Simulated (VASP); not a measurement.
# PbIF (P4/nmm) in VASP: further runs, part 2 of 3

VASP 6.6.1.

**3. Single point, PBEsol (25.46 Å³/atom)**

This run uses another cell than the first one, of 25.46 Å³/atom.

INCAR

```
  PREC = Accurate
  ENCUT = 520
  EDIFF = 1E-6
  ISMEAR = 0
  SIGMA = 0.02
  LREAL = F
  LASPH = T
  NELM = 60
  ALGO = Normal
  ISIF = 2
  LWAVE = F
  LCHARG = F
  GGA = PS
  NBANDS = 37
```

KPOINTS

```
regular mesh
0
Gamma
  6 6 4
```

POSCAR

```
PbIF
1.0
    4.1497742877      0.0000000000      0.0000000000
    0.0000000000      4.1497742877      0.0000000000
    0.0000000000      0.0000000000      8.8702790573
Pb I F
2 2 2
Direct
    0.5000000000      0.0000000000      0.1641664262
    0.0000000000      0.5000000000      0.8358335738
    0.5000000000      0.0000000000      0.6607623103
    0.0000000000      0.5000000000      0.3392376897
    0.0000000000      0.0000000000      0.0000000000
    0.5000000000      0.5000000000      0.0000000000
```

Potentials or basis: VASP PAW PBE potentials, release 64 (Pb_d, I, F).

Command:

```sh
$ cat potpaw_PBE.64/Pb_d/POTCAR potpaw_PBE.64/I/POTCAR potpaw_PBE.64/F/POTCAR > POTCAR
$ mpirun -np 1 vasp_std > vasp.out
```

OUTCAR:

```text
PREC = Accurate
   ENCUT = 520
   EDIFF = 1E-6
   ISMEAR = 0
   LREAL = F
   LASPH = T
   NELM = 60
   ISIF = 2
   GGA = PS

 ion  position               nearest neighbor table
   1  0.500  0.000  0.164-   5 2.53   6 2.53   6 2.53   5 2.53   4 3.32   4 3.32   4 3.32   4 3.32
                             2 4.13   2 4.13   2 4.13   2 4.13
   2  0.000  0.500  0.836-   5 2.53   6 2.53   5 2.53   6 2.53   3 3.32   3 3.32   3 3.32   3 3.32
                             1 4.13   1 4.13   1 4.13   1 4.13
   3  0.500  0.000  0.661-   2 3.32   2 3.32   2 3.32   2 3.32
   4  0.000  0.500  0.339-   1 3.32   1 3.32   1 3.32   1 3.32
   5  0.000  0.000  0.000-   1 2.53   2 2.53   2 2.53   1 2.53
   6  0.500  0.500  0.000-   1 2.53   2 2.53   1 2.53   2 2.53

  LATTYP: Found a simple tetragonal cell.
 ALAT       =     4.1497742877
 C/A-ratio  =     2.1375328975

  Lattice vectors:

 A1 = (   4.1497742877,   0.0000000000,   0.0000000000)
 A2 = (   0.0000000000,   4.1497742877,   0.0000000000)
 A3 = (   0.0000000000,   0.0000000000,   8.8702790573)

Analysis of symmetry for initial positions (statically):
=====================================================================
 Subroutine PRICEL returns:
 Original cell was already a primitive cell.

 Routine SETGRP: Setting up the symmetry group for a
 simple tetragonal supercell.

 Subroutine GETGRP returns: Found 16 space group operations
 (whereof  8 operations were pure point group operations)
 out of a pool of 16 trial point group operations.

The static configuration has the point symmetry D_2d.
 The point group associated with its full space group is D_4h.

Analysis of symmetry for dynamics (positions and initial velocities):
=====================================================================
 Subroutine PRICEL returns:
 Original cell was already a primitive cell.

 Routine SETGRP: Setting up the symmetry group for a
 simple tetragonal supercell.

 Subroutine GETGRP returns: Found 16 space group operations
 (whereof  8 operations were pure point group operations)
 out of a pool of 16 trial point group operations.

The dynamic configuration has the point symmetry D_2d.
[... 134 lines left out ...]
   LHFCALC =     F    Hartree Fock is set to
   AEXX    =    0.0000 exact exchange contribution
   IVDW    =     0    specifies the selected vdW correction
   LEPSILON=     F    determine dielectric tensor
   LRPA    =     F    only Hartree local field effects (RPA)
 non-spin polarized calculation
 Gauss-broadening in eV      SIGMA  =   0.02
  energy-cutoff  :      520.00
  volume of cell :      152.75
 maximum number of plane-waves:      4140
 NGX is ok and might be reduce to    32
   NGX = 15   NGY = 15   NGZ = 33

 number of electron      56.0000006 magnetization

 Free energy of the ion-electron system (eV)
  ---------------------------------------------------
  ext. energy  EPLUGINS =         0.00000000
  ---------------------------------------------------
  free energy    TOTEN  =       -24.29554122 eV

  energy without entropy =      -24.29554122  energy(sigma->0) =      -24.29554122

 E-fermi :   4.3221     XC(G=0):  -9.5783

 val. band max:        4.1701306492   @ k =   0.0000   0.0000   0.5000
 cond. band min:       5.8754972104   @ k =   0.0000   0.0000   0.5000
 fundamental gap:      1.7053665612
 Fermi energy:         4.3220806040

 k-point     1 :       0.0000    0.0000    0.0000
  band No.  band energies     occupation
      1     -18.5899      2.00000
      2     -18.1820      2.00000
      3     -11.9376      2.00000
      4     -11.9372      2.00000
      5     -11.9372      2.00000
      6     -11.9314      2.00000
[... 949 lines left out ...]
     36      11.9198      0.00000
     37      12.2897      0.00000

 [... further k-points ...]

------------------------ aborting loop because EDIFF is reached ----------------------------------------

  FORCE on cell =-STRESS in cart. coord.  units (eV):
  Direction    XX          YY          ZZ          XY          YZ          ZX
  --------------------------------------------------------------------------------------
  -------------------------------------------------------------------------------------
  Total        0.5893118      0.5893118      0.4634637      0.0000000      0.0000000      0.0000000
  in kB        6.1811530      6.1811530      4.8611618      0.0000000      0.0000000      0.0000000
  external PRESSURE =       5.7411559 kB  Pullay stress =       0.0000000 kB

 VOLUME and BASIS-vectors are now :
 -----------------------------------------------------------------------------
  energy-cutoff  :      520.00
  volume of cell :      152.75
      direct lattice vectors                 reciprocal lattice vectors
     4.149774288  0.000000000  0.000000000     0.240976962  0.000000000  0.000000000
     0.000000000  4.149774288  0.000000000     0.000000000  0.240976962  0.000000000
     0.000000000  0.000000000  8.870279057     0.000000000  0.000000000  0.112736025

 POSITION                                       TOTAL-FORCE (eV/Angst)
 -----------------------------------------------------------------------------------
      2.07489      0.00000      1.45620         0.000000     -0.000000      0.013859
      0.00000      2.07489      7.41408        -0.000000      0.000000     -0.013859
      2.07489      0.00000      5.86115         0.000000     -0.000000     -0.001975
      0.00000      2.07489      3.00913         0.000000     -0.000000      0.001975
      0.00000      0.00000      0.00000         0.000000     -0.000000      0.000000
      2.07489      2.07489      0.00000         0.000000      0.000000      0.000000
 -----------------------------------------------------------------------------------
    total drift:                                0.000000     -0.000000     -0.000000

  FREE ENERGIE OF THE ION-ELECTRON SYSTEM (eV)
  ---------------------------------------------------
  free  energy   TOTEN  =       -24.2955412248 eV

  energy  without entropy=      -24.2955412248  energy(sigma->0) =      -24.29554122
```

OSZICAR:

```text
N       E                     dE             d eps       ncg     rms          rms(c)
DAV:   1     0.614787613461E+03    0.61479E+03   -0.25390E+04  2220   0.155E+03
DAV:   2     0.629550286809E+02   -0.55183E+03   -0.52918E+03  2300   0.418E+02
DAV:   3    -0.218080015904E+02   -0.84763E+02   -0.82246E+02  2910   0.178E+02
DAV:   4    -0.259582631512E+02   -0.41503E+01   -0.41327E+01  2803   0.400E+01
DAV:   5    -0.260930080263E+02   -0.13474E+00   -0.13472E+00  2806   0.728E+00    0.801E+00
DAV:   6    -0.243191332171E+02    0.17739E+01   -0.57972E+00  3180   0.182E+01    0.342E+00
DAV:   7    -0.243200814695E+02   -0.94825E-03   -0.97642E-01  2363   0.450E+00    0.243E+00
DAV:   8    -0.242999489302E+02    0.20133E-01   -0.17516E-01  2513   0.263E+00    0.741E-01
DAV:   9    -0.242948772399E+02    0.50717E-02   -0.21383E-02  3379   0.121E+00    0.267E-01
DAV:  10    -0.242956964824E+02   -0.81924E-03   -0.53750E-03  2716   0.515E-01    0.129E-01
DAV:  11    -0.242955286100E+02    0.16787E-03   -0.10015E-03  3456   0.211E-01    0.210E-02
DAV:  12    -0.242955493289E+02   -0.20719E-04   -0.16741E-04  2566   0.636E-02    0.326E-02
DAV:  13    -0.242955410849E+02    0.82440E-05   -0.48881E-05  3184   0.581E-02    0.338E-03
DAV:  14    -0.242955412248E+02   -0.13987E-06   -0.60147E-06  2209   0.139E-02
   1 F= -.24295541E+02 E0= -.24295541E+02  d E =-.669512E-29
```

It took 88 s on 1 thread of Intel Xeon 6975P-C (Granite Rapids), shared host; peak memory 0.33 GiB.

What came out:

| Property | Result |
| --- | --- |
| Free energy | -24.2955 eV |
| Pressure | 0.6 GPa |
| Largest force | 0.014 eV/Å |
| Band gap on the k mesh | 1.71 eV |

Forces on the atoms (eV/Å):
```
Pb   0.000  0.000  0.014
Pb   0.000  0.000 -0.014
I    0.000  0.000 -0.002
I    0.000  0.000  0.002
F    0.000  0.000  0.000
F    0.000  0.000  0.000
```

Levels at points of the mesh, in eV from the valence-band top:
```
           k point  band 26  band 27  band 28  band 29  band 30  band 31
(0.00, 0.00, 0.00)    -0.85    -0.85    -0.28     2.11     3.38     5.19
(0.50, 0.00, 0.00)    -0.64    -0.47    -0.47     3.46     3.46     4.17
(0.50, 0.50, 0.00)    -2.00    -1.01    -1.01     2.71     2.71     3.82
(0.00, 0.00, 0.50)    -0.68    -0.68     0.00     1.71     3.37     4.91
(0.50, 0.00, 0.50)    -0.77    -0.47    -0.47     3.46     3.46     4.18
(0.50, 0.50, 0.50)    -2.64    -1.13    -1.13     3.62     3.62     3.74
```

Caveat: the PAW data sets were made with another functional, which shifts forces and pressure a little; spin-orbit coupling is left out, which moves the levels of the heavy elements; this functional lacks dispersion, which binds layers or chains, so the pressure and a relaxed spacing across them are unreliable. A k mesh can miss the band edges.

**4. Single point, PBEsol**

This run uses another cell than the first one, of 26.25 Å³/atom.

INCAR

```
PREC = Accurate
ENCUT = 520
EDIFF = 1E-6
ISMEAR = 0
SIGMA = 0.02
LREAL = False
LASPH = True
NELM = 80
ALGO = Normal
ISIF = 2
LWAVE = False
LCHARG = False
GGA = PS
NBANDS = 37
```

KPOINTS

```
Automatic mesh
0
Gamma
  6 6 4
```

POSCAR

```
PbIF
1.0
    4.1620440994      0.0000000000      0.0000000000
    0.0000000000      4.1620440994      0.0000000000
    0.0000000000      0.0000000000      9.0907799296
Pb I F
2 2 2
Direct
    0.5000000000      0.0000000000      0.1602775181
    0.0000000000      0.5000000000      0.8397224819
    0.5000000000      0.0000000000      0.6671143880
    0.0000000000      0.5000000000      0.3328856120
    0.0000000000      0.0000000000      0.0000000000
    0.5000000000      0.5000000000      0.0000000000
```

Potentials or basis: VASP PAW PBE potentials, release 64 (Pb_d, I, F).

Command:

```sh
$ cat potpaw_PBE.64/Pb_d/POTCAR potpaw_PBE.64/I/POTCAR potpaw_PBE.64/F/POTCAR > POTCAR
$ mpirun -np 1 vasp_std > vasp.out
```

OUTCAR:

```text
PREC = Accurate
   ENCUT = 520
   EDIFF = 1E-6
   ISMEAR = 0
   LREAL = False
   LASPH = True
   NELM = 80
   ISIF = 2
   GGA = PS

 ion  position               nearest neighbor table
   1  0.500  0.000  0.160-   5 2.54   6 2.54   6 2.54   5 2.54   4 3.34   4 3.34   4 3.34   4 3.34

   2  0.000  0.500  0.840-   5 2.54   6 2.54   5 2.54   6 2.54   3 3.34   3 3.34   3 3.34   3 3.34

   3  0.500  0.000  0.667-   2 3.34   2 3.34   2 3.34   2 3.34
   4  0.000  0.500  0.333-   1 3.34   1 3.34   1 3.34   1 3.34
   5  0.000  0.000  0.000-   1 2.54   2 2.54   2 2.54   1 2.54
   6  0.500  0.500  0.000-   1 2.54   2 2.54   1 2.54   2 2.54

  LATTYP: Found a simple tetragonal cell.
 ALAT       =     4.1620440994
 C/A-ratio  =     2.1842103814

  Lattice vectors:

 A1 = (   4.1620440994,   0.0000000000,   0.0000000000)
 A2 = (   0.0000000000,   4.1620440994,   0.0000000000)
 A3 = (   0.0000000000,   0.0000000000,   9.0907799296)

Analysis of symmetry for initial positions (statically):
=====================================================================
 Subroutine PRICEL returns:
[... 186 lines left out ...]
 fundamental gap:      1.8276376696
 Fermi energy:         3.8777401781

 k-point     1 :       0.0000    0.0000    0.0000
  band No.  band energies     occupation
      1     -18.8741      2.00000
      2     -18.4758      2.00000
      3     -12.2685      2.00000
      4     -12.2677      2.00000
      5     -12.2677      2.00000
      6     -12.2607      2.00000
[... 949 lines left out ...]
     36      11.3601      0.00000
     37      11.8937      0.00000

 [... further k-points ...]

------------------------ aborting loop because EDIFF is reached ----------------------------------------

  FORCE on cell =-STRESS in cart. coord.  units (eV):
  Direction    XX          YY          ZZ          XY          YZ          ZX
  --------------------------------------------------------------------------------------
  -------------------------------------------------------------------------------------
  Total       -0.0678306     -0.0678306     -0.0466930      0.0000000      0.0000000      0.0000000
  in kB       -0.6901154     -0.6901154     -0.4750594      0.0000000      0.0000000      0.0000000
  external PRESSURE =      -0.6184301 kB  Pullay stress =       0.0000000 kB

 VOLUME and BASIS-vectors are now :
 -----------------------------------------------------------------------------
  energy-cutoff  :      520.00
  volume of cell :      157.48
      direct lattice vectors                 reciprocal lattice vectors
     4.162044099  0.000000000  0.000000000     0.240266556  0.000000000  0.000000000
     0.000000000  4.162044099  0.000000000     0.000000000  0.240266556  0.000000000
     0.000000000  0.000000000  9.090779930     0.000000000  0.000000000  0.110001563

 POSITION                                       TOTAL-FORCE (eV/Angst)
 -----------------------------------------------------------------------------------
      2.08102      0.00000      1.45705        -0.000000      0.000000      0.010069
      0.00000      2.08102      7.63373        -0.000000     -0.000000     -0.010069
      2.08102      0.00000      6.06459        -0.000000      0.000000     -0.000910
      0.00000      2.08102      3.02619        -0.000000     -0.000000      0.000910
      0.00000      0.00000      0.00000        -0.000000      0.000000      0.000000
      2.08102      2.08102      0.00000         0.000000      0.000000      0.000000
 -----------------------------------------------------------------------------------
    total drift:                                0.000000     -0.000000     -0.000000

  FREE ENERGIE OF THE ION-ELECTRON SYSTEM (eV)
  ---------------------------------------------------
  free  energy   TOTEN  =       -24.3046309362 eV

  energy  without entropy=      -24.3046309362  energy(sigma->0) =      -24.30463094
```

OSZICAR:

```text
N       E                     dE             d eps       ncg     rms          rms(c)
DAV:   1     0.603108925575E+03    0.60311E+03   -0.25220E+04  2220   0.153E+03
DAV:   2     0.613965059563E+02   -0.54171E+03   -0.51839E+03  2265   0.410E+02
DAV:   3    -0.217848655515E+02   -0.83181E+02   -0.80871E+02  2950   0.175E+02
DAV:   4    -0.259891375524E+02   -0.42043E+01   -0.41872E+01  2782   0.401E+01
DAV:   5    -0.261239340609E+02   -0.13480E+00   -0.13477E+00  2735   0.740E+00    0.793E+00
DAV:   6    -0.243310649883E+02    0.17929E+01   -0.58596E+00  3137   0.181E+01    0.338E+00
DAV:   7    -0.243295925866E+02    0.14724E-02   -0.97768E-01  2375   0.450E+00    0.236E+00
DAV:   8    -0.243088040178E+02    0.20789E-01   -0.17774E-01  2523   0.263E+00    0.716E-01
DAV:   9    -0.243039071813E+02    0.48968E-02   -0.21766E-02  3371   0.121E+00    0.266E-01
DAV:  10    -0.243047913742E+02   -0.88419E-03   -0.57322E-03  2696   0.530E-01    0.131E-01
DAV:  11    -0.243046137800E+02    0.17759E-03   -0.10689E-03  3502   0.218E-01    0.212E-02
DAV:  12    -0.243046359244E+02   -0.22144E-04   -0.15252E-04  2554   0.630E-02    0.297E-02
DAV:  13    -0.243046307821E+02    0.51423E-05   -0.38605E-05  3157   0.533E-02    0.382E-03
DAV:  14    -0.243046309362E+02   -0.15415E-06   -0.49697E-06  2205   0.124E-02
   1 F= -.24304631E+02 E0= -.24304631E+02  d E =-.133267E-16
```

It took 78 s on 1 thread of Intel Xeon 6975P-C (Granite Rapids), shared host; peak memory 0.33 GiB.

What came out:

```
Free energy            : -24.3046 eV
Pressure               : -0.1 GPa
Largest force          : 0.010 eV/Å
Band gap on the k mesh : 1.83 eV
```

Forces in eV/Å, atoms in the order of the input:
```
Pb   0.000  0.000  0.010
Pb   0.000  0.000 -0.010
I    0.000  0.000 -0.001
I    0.000  0.000  0.001
F    0.000  0.000  0.000
F    0.000  0.000  0.000
```

Levels at points of the mesh, in eV from the valence-band top:
```
           k point  band 25  band 26  band 27  band 28  band 29  band 30  band 31  band 32
(0.00, 0.00, 0.00)    -0.99    -0.78    -0.78    -0.26     2.13     3.43     5.21     5.21
(0.50, 0.00, 0.00)    -0.63    -0.63    -0.34    -0.34     3.52     3.52     4.26     4.26
(0.50, 0.50, 0.00)    -1.94    -1.94    -0.88    -0.88     2.83     2.83     3.85     3.85
(0.00, 0.00, 0.50)    -1.13    -0.62    -0.62     0.00     1.83     3.39     4.98     4.98
(0.50, 0.00, 0.50)    -0.76    -0.76    -0.35    -0.35     3.52     3.52     4.27     4.27
(0.50, 0.50, 0.50)    -2.44    -2.44    -0.97    -0.97     3.59     3.59     3.78     3.78
```

Caveat: the PAW data sets were made with another functional, which shifts forces and pressure a little; spin-orbit coupling is left out, which moves the levels of the heavy elements; this functional lacks dispersion, which binds layers or chains, so the pressure and a relaxed spacing across them are unreliable.

**5. Single point, PBEsol (27.03 Å³/atom)**

This run uses another cell than the first one, of 27.03 Å³/atom.

INCAR

```
SYSTEM = PbIF
ALGO     = Normal         ! electronic algorithm
EDIFF    = 1E-6           ! SCF threshold, eV
ENCUT    = 520            ! plane-wave cutoff, eV
GGA      = PS             ! functional
ISIF     = 2              ! what is computed and relaxed
ISMEAR   = 0              ! smearing method
LASPH    = .True.         ! aspherical terms in the spheres
LCHARG   = .True.         ! write CHGCAR
LELF     = .True.         ! ELF
LREAL    = .False.        ! projectors in reciprocal space
LVHAR    = .True.       
LWAVE    = .False.        ! write WAVECAR
NBANDS   = 37             ! bands
NELM     = 100            ! most SCF steps
PREC     = Accurate       ! precision mode
SIGMA    = 0.02           ! smearing width, eV
```

KPOINTS

```
k-points
0
Gamma
  6 6 4
  0 0 0
```

POSCAR

```
PbIF
1.0
    4.1637382170      0.0000000000      0.0000000000
    0.0000000000      4.1637382170      0.0000000000
    0.0000000000      0.0000000000      9.3558853423
Pb I F
2 2 2
Direct
    0.5000000000      0.0000000000      0.1560367969
    0.0000000000      0.5000000000      0.8439632031
    0.5000000000      0.0000000000      0.6744988490
    0.0000000000      0.5000000000      0.3255011510
    0.0000000000      0.0000000000      0.0000000000
    0.5000000000      0.5000000000      0.0000000000
```

Command:

```sh
$ cat potpaw_PBE.64/Pb_d/POTCAR potpaw_PBE.64/I/POTCAR potpaw_PBE.64/F/POTCAR > POTCAR
$ mpirun -np 1 vasp_std > vasp.out
```

Run time: 86 s. Hardware: 1 thread of Intel Xeon 6975P-C (Granite Rapids), shared host; peak memory 0.34 GiB.

The run converged. Its results:

```
Free energy            : -24.3011 eV
Pressure               : -0.4 GPa
Largest force          : 0.011 eV/Å
Band gap on the k mesh : 1.98 eV
```

Forces on the atoms (eV/Å):
```
Pb   0.000  0.000  0.011
Pb   0.000  0.000 -0.011
I    0.000  0.000  0.002
I    0.000  0.000 -0.002
F    0.000  0.000  0.000
F    0.000  0.000  0.000
```

Levels at points of the mesh, in eV from the valence-band top:
| k point | band 26 | band 27 | band 28 | band 29 | band 30 | band 31 |
| --- | --- | --- | --- | --- | --- | --- |
| (0.00, 0.00, 0.00) | -0.68 | -0.68 | -0.23 | 2.20 | 3.53 | 5.27 |
| (0.50, 0.00, 0.00) | -0.61 | -0.20 | -0.20 | 3.61 | 3.61 | 4.38 |
| (0.50, 0.50, 0.00) | -1.88 | -0.74 | -0.74 | 2.98 | 2.98 | 3.92 |
| (0.00, 0.00, 0.50) | -0.53 | -0.53 | 0.00 | 1.98 | 3.46 | 5.08 |
| (0.50, 0.00, 0.50) | -0.73 | -0.20 | -0.20 | 3.62 | 3.62 | 4.39 |
| (0.50, 0.50, 0.50) | -2.24 | -0.80 | -0.80 | 3.58 | 3.58 | 3.86 |

Caveat: the PAW data sets were made with another functional, which shifts forces and pressure a little; spin-orbit coupling is left out, which moves the levels of the heavy elements; this functional lacks dispersion, which binds layers or chains, so the pressure and a relaxed spacing across them are unreliable. A k mesh can miss the band edges.

(Part 2 of 3 ends here.)
